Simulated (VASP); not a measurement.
# Si32As (a cell with a defect) in VASP: a series of runs

Runs on Si32As (a cell with a defect). Level: B3LYP. Tasks: single point.

Program: VASP 6.6.1. These are calculated values, not measurements. Logs are shortened: lines on timing, memory, paths and dates and some standing lists are left out, and cuts for length are marked.

### 1 The cell of the first run

The cell holds a defect, 33 atoms: a = 9.474 Å, b = 9.474 Å, c = 9.474 Å, α = 109.47°, β = 109.47°, γ = 109.47°.

### 2 Single point, B3LYP, collinear spin

POSCAR

```
Si32As
1.0
   -5.4700139511      5.4700139511      5.4700139511
    5.4700139511     -5.4700139511      5.4700139511
    5.4700139511      5.4700139511     -5.4700139511
Si As
32 1
Direct
   -0.0071623798     -0.0071623798      0.2463147409
    0.0053028477      0.2613512668      0.0110488848
   -0.0068655566      0.5029193373      0.7539351445
    0.0048220280      0.7511195285      0.5000000000
    0.2613512668      0.0053028477      0.0110488848
    0.2465228793      0.2465228793      0.7536852591
    0.2059592536      0.4850271673      0.5000000000
    0.2489841927      0.7391992989      0.2460648555
    0.5029193373     -0.0068655566      0.7539351445
    0.4850271673      0.2059592536      0.5000000000
    0.5135390230      0.5135390230      0.2114664025
    0.4942539629      0.7503023820     -0.0110488848
    0.7511195285      0.0048220280      0.5000000000
    0.7391992989      0.2489841927      0.2460648555
    0.7503023820      0.4942539629     -0.0110488848
    0.8020726205      0.8020726205      0.7885335975
   -0.0015737948     -0.0015737948      0.5000000000
   -0.0192184707      0.2387592781      0.2438243941
    0.0004122116      0.5004122116      0.0000000000
    0.0195767865      0.7616425618      0.7590831924
    0.2387592781     -0.0192184707      0.2438243941
    0.2513024882      0.2513024882      0.0078879377
    0.2369571352      0.4949348840      0.7561756059
    0.2541654016      0.7459841971      0.5000000000
    0.5004122116      0.0004122116      0.0000000000
    0.4949348840      0.2369571352      0.7561756059
    0.4057017042      0.4057017042      0.5000000000
    0.5025593694      0.7604935941      0.2409168076
    0.7616425618      0.0195767865      0.7590831924
    0.7459841971      0.2541654016      0.5000000000
    0.7604935941      0.5025593694      0.2409168076
    0.7434145505      0.7434145505     -0.0078879377
    0.6074594594      0.6074594594      0.5000000000
```

INCAR.step1

```
SYSTEM = Si32As
  PREC = Accurate
  ENCUT = 400
  EDIFF = 1E-5
  ISMEAR = -1
  SIGMA = 0.01
  LREAL = Auto
  LASPH = .TRUE.
  NELM = 200
  ALGO = Normal
  ISIF = 2
  LWAVE = .TRUE.
  LCHARG = .FALSE.
  ISPIN = 2
  MAGMOM = 0.01 0 0.01 0 0 0.01 0 0.01 0.01 0 0.01 0 0 0.01 0 0.01 0 0.01 0 0 0.01 0 0.01 0 0 0.01 0.2 0 0 0 0 0 0
  LORBIT = 11
  NUPDOWN = 1.0
  GGA = PE
  NBANDS = 92
  GGA_COMPAT = .FALSE.
```

INCAR.step2

```
SYSTEM = Si32As
  PREC = Accurate
  ENCUT = 400
  EDIFF = 1E-6
  ISMEAR = -1
  SIGMA = 0.01
  LREAL = Auto
  LASPH = .TRUE.
  NELM = 200
  ALGO = Normal
  ISIF = 2
  LWAVE = .FALSE.
  LCHARG = .FALSE.
  ISPIN = 2
  MAGMOM = 0.01 0 0.01 0 0 0.01 0 0.01 0.01 0 0.01 0 0 0.01 0 0.01 0 0.01 0 0 0.01 0 0.01 0 0 0.01 0.2 0 0 0 0 0 0
  LORBIT = 11
  NUPDOWN = 1.0
  GGA = B3
  LHFCALC = .TRUE.
  AEXX = 0.2
  AGGAX = 0.72
  AGGAC = 0.81
  ALDAC = 0.19
  PRECFOCK = Fast
  ISTART = 1
  NBANDS = 92
  GGA_COMPAT = .FALSE.
```

KPOINTS

```
Automatic mesh
0
Gamma
  1 1 1
  0.25 0.25 0.25
```

Potentials or basis: VASP PAW PBE potentials, release 64 (Si, As).

On the command line:

```sh
$ cat potpaw_PBE.64/Si/POTCAR potpaw_PBE.64/As/POTCAR > POTCAR
$ cp INCAR.step1 INCAR
$ mpirun -np 1 vasp_std > vasp.out
$ cp INCAR.step2 INCAR
$ mpirun -np 1 vasp_std > vasp.out
```

OUTCAR:

```text
SYSTEM = Si32As
   PREC = Accurate
   ENCUT = 400
   EDIFF = 1E-6
   ISMEAR = -1
   LREAL = Auto
   LASPH = .TRUE.
   NELM = 200
   ISIF = 2
   ISPIN = 2
   LORBIT = 11
   NUPDOWN = 1.0
   GGA = B3
   LHFCALC = .TRUE.
   AEXX = 0.2
   PRECFOCK = Fast
   ISTART = 1

 ion  position               nearest neighbor table
   1  0.993  0.993  0.246-  17 2.37  18 2.38  21 2.38  32 2.38
   2  0.005  0.261  0.011-  19 2.32  29 2.33  18 2.36  22 2.37
   3  0.993  0.503  0.754-  19 2.32  23 2.33  20 2.36  30 2.37
   4  0.005  0.751  0.500-  17 2.36  20 2.38  31 2.38  24 2.38
   5  0.261  0.005  0.011-  25 2.32  20 2.33  21 2.36  22 2.37
   6  0.247  0.247  0.754-  17 2.37  23 2.38  26 2.38  22 2.38
[... 18 lines left out ...]
  25  0.500  0.000  0.000-  12 2.32   5 2.32  14 2.32   9 2.32
  26  0.495  0.237  0.756-  10 2.31   9 2.33  15 2.36   6 2.38
  27  0.406  0.406  0.500-  33 2.21  10 2.26   7 2.26
  28  0.503  0.760  0.241-  11 2.30  12 2.33   8 2.36  13 2.38
  29  0.762  0.020  0.759-  16 2.30   2 2.33   9 2.36  13 2.38
  30  0.746  0.254  0.500-  10 2.36  14 2.37   3 2.37  13 2.38
  31  0.760  0.503  0.241-  11 2.30  15 2.33  14 2.36   4 2.38
  32  0.743  0.743  0.992-  16 2.36  15 2.37  12 2.37   1 2.38
  33  0.607  0.607  0.500-  27 2.21  16 2.30  11 2.30

  LATTYP: Found a body centered cubic cell.
 ALAT       =    10.9400279022

  Lattice vectors:

 A1 = (  -5.4700139511,   5.4700139511,   5.4700139511)
 A2 = (   5.4700139511,  -5.4700139511,   5.4700139511)
 A3 = (   5.4700139511,   5.4700139511,  -5.4700139511)

Analysis of symmetry for initial positions (statically):
=====================================================================
 Subroutine PRICEL returns:
 Original cell was already a primitive cell.

 Routine SETGRP: Setting up the symmetry group for a
 body centered cubic supercell.

 Subroutine GETGRP returns: Found  4 space group operations
 (whereof  2 operations were pure point group operations)
 out of a pool of 48 trial point group operations.

The static configuration has the point symmetry C_1h.
 The point group associated with its full space group is C_2v.

Analysis of symmetry for dynamics (positions and initial velocities):
=====================================================================
 Subroutine PRICEL returns:
 Original cell was already a primitive cell.

 Routine SETGRP: Setting up the symmetry group for a
 body centered cubic supercell.

 Subroutine GETGRP returns: Found  4 space group operations
 (whereof  2 operations were pure point group operations)
 out of a pool of 48 trial point group operations.

The dynamic configuration has the point symmetry C_1h.
 The point group associated with its full space group is C_2v.

Analysis of structural, dynamic, and magnetic symmetry:
=====================================================================
 Subroutine PRICEL returns:
 Original cell was already a primitive cell.

 Routine SETGRP: Setting up the symmetry group for a
 body centered cubic supercell.

 Subroutine GETGRP returns: Found  4 space group operations
 (whereof  2 operations were pure point group operations)
 out of a pool of 48 trial point group operations.

The overall configuration has the point symmetry C_1h.
 The point group associated with its full space group is C_2v.

 Subroutine INISYM returns: Found  4 space group operations
 (whereof  2 operations are pure point group operations),
 and found     1 'primitive' translations

----------------------------------------------------------------------------------------

                                     Primitive cell

  volume of cell :     654.6743

  direct lattice vectors                    reciprocal lattice vectors
    -5.470013951  5.470013951  5.470013951     0.000000000  0.091407445  0.091407445
     5.470013951 -5.470013951  5.470013951     0.091407445  0.000000000  0.091407445
     5.470013951  5.470013951 -5.470013951     0.091407445  0.091407445  0.000000000

  length of vectors
     9.474342081  9.474342081  9.474342081     0.129269649  0.129269649  0.129269649

  position of ions in fractional coordinates (direct lattice)
     0.992837620  0.992837620  0.246314741
     0.005302848  0.261351267  0.011048885
     0.993134443  0.502919337  0.753935144
     0.004822028  0.751119528  0.500000000
     0.261351267  0.005302848  0.011048885
[... 108 lines left out ...]
   LSORBIT =      F    spin-orbit coupling
   LASPH  =      T    aspherical Exc in radial PAW
   ENCUT  =  400.0 eV  29.40 Ry    5.42 a.u.  15.45 15.45 15.45*2*pi/ulx,y,z
   NELM   =    200;   NELMIN=  2; NELMDL=  0     # of ELM steps
   EDIFF  = 0.1E-05   stopping-criterion for ELM
   LREAL  =      T    real-space projection
   EDIFFG = 0.1E-04   stopping-criterion for IOM
   NSW    =      0    number of steps for IOM
   IBRION =     -1    ionic relax: 0-MD 1-quasi-New 2-CG
   NFREE  =      0    steps in history (QN), initial steepest desc. (CG)
   ISIF   =      2    stress and relaxation
   ISYM   =      3    0-nonsym 1-usesym 2-fastsym
   POTIM  = 0.5000    time-step for ionic-motion
   TEBEG  =    0.0;   TEEND  =   0.0 temperature during run
   PSTRESS=    0.0 pullay stress
   NELECT =     133.0000    total number of electrons
   NUPDOWN=       1.0000    fix difference up-down
   EMIN   =  10.00;   EMAX   =-10.00  energy-range for DOS
   EFERMI =   0.00;   METHOD = LEGACY
   ISMEAR =    -1;   SIGMA  =   0.01  broadening in eV -4-tet -1-fermi 0-gaus
   EFERMI_NEDOS =   21; number of points for ismear=-14 and -15
   IALGO  =     38    algorithm
   IMIX   =      1    mixing-type and parameters
     AMIX     =   0.40;   BMIX     =  1.00
     AMIX_MAG =   1.60;   BMIX_MAG =  1.00
  volume/ion in A,a.u.               =      19.84       133.88
  Fermi-wavevector in a.u.,A,eV,Ry     =   0.962388  1.818650 12.601594  0.926191
  Thomas-Fermi vector in A             =   2.091843
   LORBIT       =     11    0 simple, 1 ext, 2 COOP (PROOUT), +10 PAW based schemes
   GGA     = B3    functional components
   LHFCALC =     T    Hartree Fock is set to
   PRECFOCK=fast      Normal, Fast or Accurate (Low or Medium for compatibility)
   ENCUT4O =  -1.0   cutoff for four orbital integrals eV
   NKREDX  =     1    reduce k-point grid by
   NKREDY  =     1    reduce k-point grid by
   NKREDZ  =     1    reduce k-point grid by
   AEXX    =    0.2000 exact exchange contribution
   HFSCREEN=    0.0000 screening length (either q_TF or 0.3 A-1)
   HFSCREENC=   0.0000 screening length for correlation (either q_TF or 0.3 A-1)
   ENCUTFOCK=  -1.0 apply spherical cutoff to Coloumb kernel
   IVDW    =     0    specifies the selected vdW correction
   LEPSILON=     F    determine dielectric tensor
   LRPA    =     F    only Hartree local field effects (RPA)
 spin polarized calculation
  energy-cutoff  :      400.00
  volume of cell :      654.67
 maximum number of plane-waves:     11872
 NGX is ok and might be reduce to    64
  NGX = 32; NGY = 32; NGZ = 32

 number of electron     132.9999999 magnetization       1.0000000

 Free energy of the ion-electron system (eV)
  ---------------------------------------------------
  ext. energy  EPLUGINS =         0.00000000
  ---------------------------------------------------
  free energy    TOTEN  =      -189.15415834 eV

  energy without entropy =     -189.15415834  energy(sigma->0) =     -189.15415834

 E-fermi :   5.9829     XC(G=0):  -7.4444

 val. band max:        5.9218141956   @ k =   0.2500   0.2500   0.2500
 cond. band min:       7.6082057863   @ k =   0.2500   0.2500   0.2500
 fundamental gap:      1.6863915907
 Fermi energy:         6.1876054968

 spin component 1

 k-point     1 :       0.2500    0.2500    0.2500
  band No.  band energies     occupation
      1      -7.7580      1.00000
      2      -6.7635      1.00000
      3      -6.7536      1.00000
      4      -6.7107      1.00000
      5      -5.7277      1.00000
      6      -4.9846      1.00000
[... 70 lines left out ...]
     77       8.4908      0.00000
     78       8.5108      0.00000
 Fermi energy:         5.9829189472

 spin component 2

 k-point     1 :       0.2500    0.2500    0.2500
  band No.  band energies     occupation
      1      -7.6955      1.00000
      2      -6.7369      1.00000
      3      -6.7203      1.00000
      4      -6.6941      1.00000
      5      -5.7127      1.00000
      6      -4.9210      1.00000
[... 70 lines left out ...]
     77       8.5206      0.00000
     78       8.5419      0.00000
 [bands above 78 left out]

------------------------ aborting loop because EDIFF is reached ----------------------------------------

  FORCE on cell =-STRESS in cart. coord.  units (eV):
  Direction    XX          YY          ZZ          XY          YZ          ZX
  --------------------------------------------------------------------------------------
  -------------------------------------------------------------------------------------
  Total       13.9240873     13.9240873     28.6643156      0.6621826      0.0000000      0.0000000
  in kB       34.0762681     34.0762681     70.1498692      1.6205523      0.0000000      0.0000000
  external PRESSURE =      46.1008018 kB  Pullay stress =       0.0000000 kB

 VOLUME and BASIS-vectors are now :
 -----------------------------------------------------------------------------
  energy-cutoff  :      400.00
  volume of cell :      654.67
      direct lattice vectors                 reciprocal lattice vectors
    -5.470013951  5.470013951  5.470013951     0.000000000  0.091407445  0.091407445
     5.470013951 -5.470013951  5.470013951     0.091407445  0.000000000  0.091407445
     5.470013951  5.470013951 -5.470013951     0.091407445  0.091407445  0.000000000

 POSITION                                       TOTAL-FORCE (eV/Angst)
 -----------------------------------------------------------------------------------
      1.34735      1.34735      9.51433         0.023700      0.023700     -0.050734
      1.46103     -1.34015      1.39816        -0.015466     -0.083392      0.019953
      1.44255      6.80552      4.05940        -0.010774      0.075450     -0.008676
      6.81726     -1.34725      1.40000         0.017495     -0.017495      0.057402
     -1.34015      1.46103      1.39816        -0.083392     -0.015466      0.019953
      4.12267      4.12267     -1.42570        -0.023700     -0.023700     -0.050734
[... 25 lines left out ...]
      5.42687      5.42687      2.70611         0.005694      0.005694      0.033552
      2.73501      2.73501      3.91062        -0.000000     -0.000000     -0.422383
 -----------------------------------------------------------------------------------
    total drift:                               -0.000025      0.000018      0.001889

  FREE ENERGIE OF THE ION-ELECTRON SYSTEM (eV)
  ---------------------------------------------------
  free  energy   TOTEN  =      -189.1541583399 eV

  energy  without entropy=     -189.1541583398  energy(sigma->0) =     -189.15415834

 total charge

# of ion       s       p       d       tot
------------------------------------------
    1        0.750   0.957   0.000   1.707
    2        0.753   0.982   0.000   1.735
    3        0.753   0.980   0.000   1.733
    4        0.751   0.957   0.000   1.708
    5        0.753   0.982   0.000   1.735
    6        0.750   0.957   0.000   1.707
[... 25 lines left out ...]
   32        0.751   0.956   0.000   1.708
   33        1.226   1.767   0.051   3.044
--------------------------------------------------
tot         25.435  32.850   0.051  58.335

 magnetization (x)

# of ion       s       p       d       tot
------------------------------------------
    1        0.002   0.004   0.000   0.006
    2        0.001   0.001   0.000   0.001
    3        0.002   0.006   0.000   0.008
    4       -0.000  -0.001   0.000  -0.001
    5        0.001   0.001   0.000   0.001
    6        0.002   0.004   0.000   0.006
[... 25 lines left out ...]
   32        0.001  -0.001   0.000  -0.001
   33       -0.001  -0.009   0.006  -0.004
--------------------------------------------------
tot          0.061   0.245   0.006   0.311
```

Run time: 39 min. Hardware: 1 thread of Intel Xeon 8259CL, shared host; peak memory 0.79 GiB.

Results:

```
Free energy                                           : -189.1542 eV
Pressure                                              : 4.6 GPa
Largest force                                         : 0.422 eV/Å
Net moment                                            : 1.00 μB per cell
Site moments                                          : Si +0.01, +0.00, -0.00, -0.01, +0.22 (each value once); As -0.00 μB
Valence electrons inside the program's atomic spheres : Si 1.71, 1.74, 1.73, 1.75, 1.72, 1.76, 1.77 (each value once); As 3.04
```

Forces on the atoms (eV/Å):
```
Si   0.024  0.024 -0.051
Si  -0.015 -0.083  0.020
Si  -0.011  0.075 -0.009
Si   0.017 -0.017  0.057
Si  -0.083 -0.015  0.020
Si  -0.024 -0.024 -0.051
Si  -0.200  0.200 -0.026
Si   0.011 -0.075 -0.009
Si   0.075 -0.011 -0.009
Si   0.200 -0.200 -0.026
Si   0.186  0.186 -0.019
Si   0.083  0.015  0.020
Si  -0.017  0.017  0.057
Si  -0.075  0.011 -0.009
Si   0.015  0.083  0.020
Si  -0.186 -0.186 -0.019
Si   0.000  0.000  0.021
Si   0.101 -0.009  0.017
Si   0.000  0.000 -0.003
Si   0.108  0.038  0.000
Si  -0.009  0.101  0.017
Si  -0.006 -0.006  0.034
Si   0.009 -0.101  0.017
Si  -0.001  0.001 -0.037
Si   0.000  0.000 -0.003
Si  -0.101  0.009  0.017
Si   0.000  0.000  0.380
Si  -0.108 -0.038  0.000
Si   0.038  0.108  0.000
Si   0.001 -0.001 -0.037
Si  -0.038 -0.108  0.000
Si   0.006  0.006  0.034
As   0.000  0.000 -0.422
```

Caveat: the k points lie up to 0.81 Å⁻¹ apart, too coarse for converged energies, forces and pressures; the PAW data sets were made with another functional, which shifts forces and pressure a little; the total moment is fixed, so each spin has its own Fermi level and the state may be an excited one.

### 3 Single point, B3LYP

POSCAR

```
Si32As
1.0
   -5.4700139511      5.4700139511      5.4700139511
    5.4700139511     -5.4700139511      5.4700139511
    5.4700139511      5.4700139511     -5.4700139511
Si As
32 1
Direct
   -0.0032450901     -0.0032450901      0.2545744756
   -0.0061711495      0.2506482283      0.0052395310
   -0.0048779679      0.4943139424      0.7504796646
   -0.0028689331      0.7414278611      0.5000000000
    0.2506482283     -0.0061711495      0.0052395310
    0.2421804343      0.2421804343      0.7454255244
    0.2395049995      0.4963683549      0.5000000000
    0.2438342778      0.7446423675      0.2495203354
    0.4943139424     -0.0048779679      0.7504796646
    0.4963683549      0.2395049995      0.5000000000
    0.4784310036      0.4784310036      0.2072008413
    0.4885893194      0.7454086972     -0.0052395310
    0.7414278611     -0.0028689331      0.5000000000
    0.7446423675      0.2438342778      0.2495203354
    0.7454086972      0.4885893194     -0.0052395310
    0.7712301623      0.7712301623      0.7927991587
   -0.0093194973     -0.0093194973      0.5000000000
   -0.0058253672      0.2450300914      0.2518192066
   -0.0025899400      0.4974100600      0.0000000000
    0.0019384674      0.7457080622      0.7561966072
    0.2450300914     -0.0058253672      0.2518192066
    0.2241786945      0.2241786945     -0.0180148901
    0.2423554262      0.4932108848      0.7481807934
    0.2496079700      0.7476669712      0.5000000000
    0.4974100600     -0.0025899400      0.0000000000
    0.4932108848      0.2423554262      0.7481807934
    0.4813420897      0.4813420897      0.5000000000
    0.4895114550      0.7457418602      0.2438033928
    0.7457080622      0.0019384674      0.7561966072
    0.7476669712      0.2496079700      0.5000000000
    0.7457418602      0.4895114550      0.2438033928
    0.7421935847      0.7421935847      0.0180148901
    0.6927540995      0.6927540995      0.5000000000
```

INCAR.step1

```
  ALGO = Normal
  EDIFF = 1E-5
  ENCUT = 400
  GGA = PE
  GGA_COMPAT = F
  ISIF = 2
  ISMEAR = -1
  LASPH = T
  LCHARG = F
  LREAL = Auto
  LWAVE = T
  NBANDS = 88
  NELECT = 132.0
  NELM = 120
  PREC = Accurate
  SIGMA = 0.01
```

INCAR.step2

```
  AEXX = 0.2
  AGGAC = 0.81
  AGGAX = 0.72
  ALDAC = 0.19
  ALGO = Normal
  EDIFF = 1E-6
  ENCUT = 400
  GGA = B3
  GGA_COMPAT = F
  ISIF = 2
  ISMEAR = -1
  ISTART = 1
  LASPH = T
  LCHARG = F
  LHFCALC = T
  LREAL = Auto
  LWAVE = F
  NBANDS = 88
  NELECT = 132.0
  NELM = 120
  PREC = Accurate
  PRECFOCK = Fast
  SIGMA = 0.01
```

KPOINTS is that of step 2.

Potentials or basis: VASP PAW PBE potentials, release 64 (Si, As).

On the command line:

```sh
$ cat potpaw_PBE.64/Si/POTCAR potpaw_PBE.64/As/POTCAR > POTCAR
$ cp INCAR.step1 INCAR
$ mpirun -np 1 vasp_std > vasp.out
$ cp INCAR.step2 INCAR
$ mpirun -np 1 vasp_std > vasp.out
```

Run time: 8.2 min. Hardware: 1 thread of Intel Xeon Platinum 8259CL at 2.50GHz (Skylake/Cascade Lake), shared host; peak memory 0.63 GiB.

It converged, with:

| Item | Value |
| --- | --- |
| Free energy | -195.2205 eV |
| Largest force | 0.745 eV/Å |

Forces in eV/Å, atoms in the order of the input:
```
Si   0.005  0.005 -0.031
Si  -0.046 -0.018 -0.008
Si   0.001 -0.022  0.002
Si  -0.065  0.065  0.074
Si  -0.018 -0.046 -0.008
Si  -0.005 -0.005 -0.031
Si  -0.002  0.002 -0.002
Si  -0.001  0.022  0.002
Si  -0.022  0.001  0.002
Si   0.002 -0.002 -0.002
Si  -0.023 -0.023  0.097
Si   0.018  0.046 -0.008
Si   0.065 -0.065  0.074
Si   0.022 -0.001  0.002
Si   0.046  0.018 -0.008
Si   0.023  0.023  0.097
Si   0.000  0.000  0.126
Si   0.002 -0.009  0.014
Si   0.000  0.000 -0.002
Si   0.026  0.164  0.048
Si  -0.009  0.002  0.014
Si   0.077  0.077  0.059
Si   0.009 -0.002  0.014
Si   0.015 -0.015 -0.023
Si   0.000  0.000 -0.002
Si  -0.002  0.009  0.014
Si   0.000  0.000  0.047
Si  -0.026 -0.164  0.048
Si   0.164  0.026  0.048
Si  -0.015  0.015 -0.023
Si  -0.164 -0.026  0.048
Si  -0.077 -0.077  0.059
As   0.000  0.000 -0.745
```

Levels at points of the mesh, in eV from the Fermi level:
```
           k point  band 64  band 65  band 66  band 67  band 68  band 69
(0.25, 0.25, 0.25)    -1.43    -1.37    -0.25     1.13     1.34     1.83
```

Caveat: the k points lie up to 0.81 Å⁻¹ apart, too coarse for converged energies, forces and pressures; the cell carries a net charge on a neutralising background, which shifts energy and pressure; the cell is charged against a uniform background, so pressure and absolute levels hang on convention; the PAW data sets were made with another functional, which shifts forces and pressure a little.
